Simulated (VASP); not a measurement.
**TlSn: equation of state with r2SCAN**

TlSn:

```
Tl Sn
1.0
     3.61473    0.00000    0.00000
     0.00000    3.61473    0.00000
     0.00000    0.00000    4.37500
Tl Sn
1 1
Direct
  0.00000 0.00000 0.00000
  0.50000 0.50000 0.50000
```

```json
{
  "Program": "VASP 6.6.1",
  "Task": "equation of state",
  "Functional": "r2SCAN",
  "Potentials or basis": "VASP PAW PBE potentials, release 64 (Tl_d, Sn_d)",
  "Cutoff": "520 eV",
  "k mesh": "7 × 7 × 6",
  "Occupations": "fermi-dirac, width 0.05 eV",
  "Spin": "no spin polarisation",
  "Further INCAR settings": "ALGO = Normal; EDIFF = 1e-06"
}
```

| Quantity | Value |
| --- | --- |
| Equilibrium volume | 28.73 Å³/atom |
| Bulk modulus at fixed shape and positions | 38 GPa |
| Pressure derivative of the bulk modulus | 5.5 (rough: it moves with the points fitted) |

Energy against volume, from the lowest point:
```
volume (Å³/atom)  energy (meV/atom)
          26.868              16.58
          27.439               7.53
          28.011               2.16
          28.582               0.00
          29.154               0.59
          29.726               3.66
          30.297               8.97
```

All runs of the series together: 11 min on 1 thread of Intel(R) Xeon(R) Platinum 8488C (Sapphire Rapids) (shared host).

Caveat: the cell was scaled at fixed shape and fractional positions, which overstates the stiffness of a crystal with free parameters, most of all of layers and chains; the PAW data sets were made with another functional, which shifts forces and pressure a little. The run has no spin-orbit coupling, so splittings on Tl are missing.
